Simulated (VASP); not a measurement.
# Ti2CCl2 in VASP: the effect of functional

The system is Ti2CCl2, a slab with vacuum.

```
CELL_PARAMETERS angstrom
3.23380 0.00000 0.00000
-1.61690 2.80055 0.00000
0.00000 0.00000 29.80658
ATOMIC_POSITIONS crystal
Cl 0.33333 0.66667 0.25162
Cl 0.66667 0.33333 0.43781
Cl 0.33333 0.66667 0.56219
Cl 0.66667 0.33333 0.74838
Ti 0.66667 0.33333 0.30822
Ti 0.33333 0.66667 0.38121
Ti 0.66667 0.33333 0.61879
Ti 0.33333 0.66667 0.69178
C 0.00000 0.00000 0.34472
C 0.00000 0.00000 0.65528
```

Alike in all runs:

| Quantity | Value |
| --- | --- |
| Program | VASP 6.6.1 |
| Task | work function |
| Cutoff | 520 eV |
| k mesh | 7 × 7 × 1 |
| Occupations | fermi-dirac, width 0.05 eV |
| Spin | no spin polarisation |

```csv
functional,potentials or basis,largest force (eV/Å),work function (eV)
LDA,"VASP PAW LDA potentials, release 64 (Cl, Ti_sv, C)",0.69,4.83
PBE,"VASP PAW PBE potentials, release 64 (Cl, Ti_sv, C)",0.22,4.54
PBEsol,"VASP PAW PBE potentials, release 64 (Cl, Ti_sv, C)",?,?
RPBE,"VASP PAW PBE potentials, release 64 (Cl, Ti_sv, C)",0.23,4.43
revPBE,"VASP PAW PBE potentials, release 64 (Cl, Ti_sv, C)",0.23,4.43
BLYP,"VASP PAW PBE potentials, release 64 (Cl, Ti_sv, C)",0.35,4.38
PW91,"VASP PAW PBE potentials, release 64 (Cl, Ti_sv, C)",0.25,4.61
```

**Question.** What does the run with functional PBEsol give?

**Answer.** Largest force 0.43 eV/Å; work function 4.57 eV.

Caveats: the PAW data sets were made with another functional, which shifts forces and pressure a little (some runs).

Time and hardware: 7 timed runs behind this took 4.3 to 8.2 min of wall time each (median 5.7 min), on one MPI rank of Intel Xeon Platinum 8175M (Skylake/Cascade Lake). Launch command: `mpirun -np 1 vasp_std > vasp.out`. The hosts were shared with other jobs.
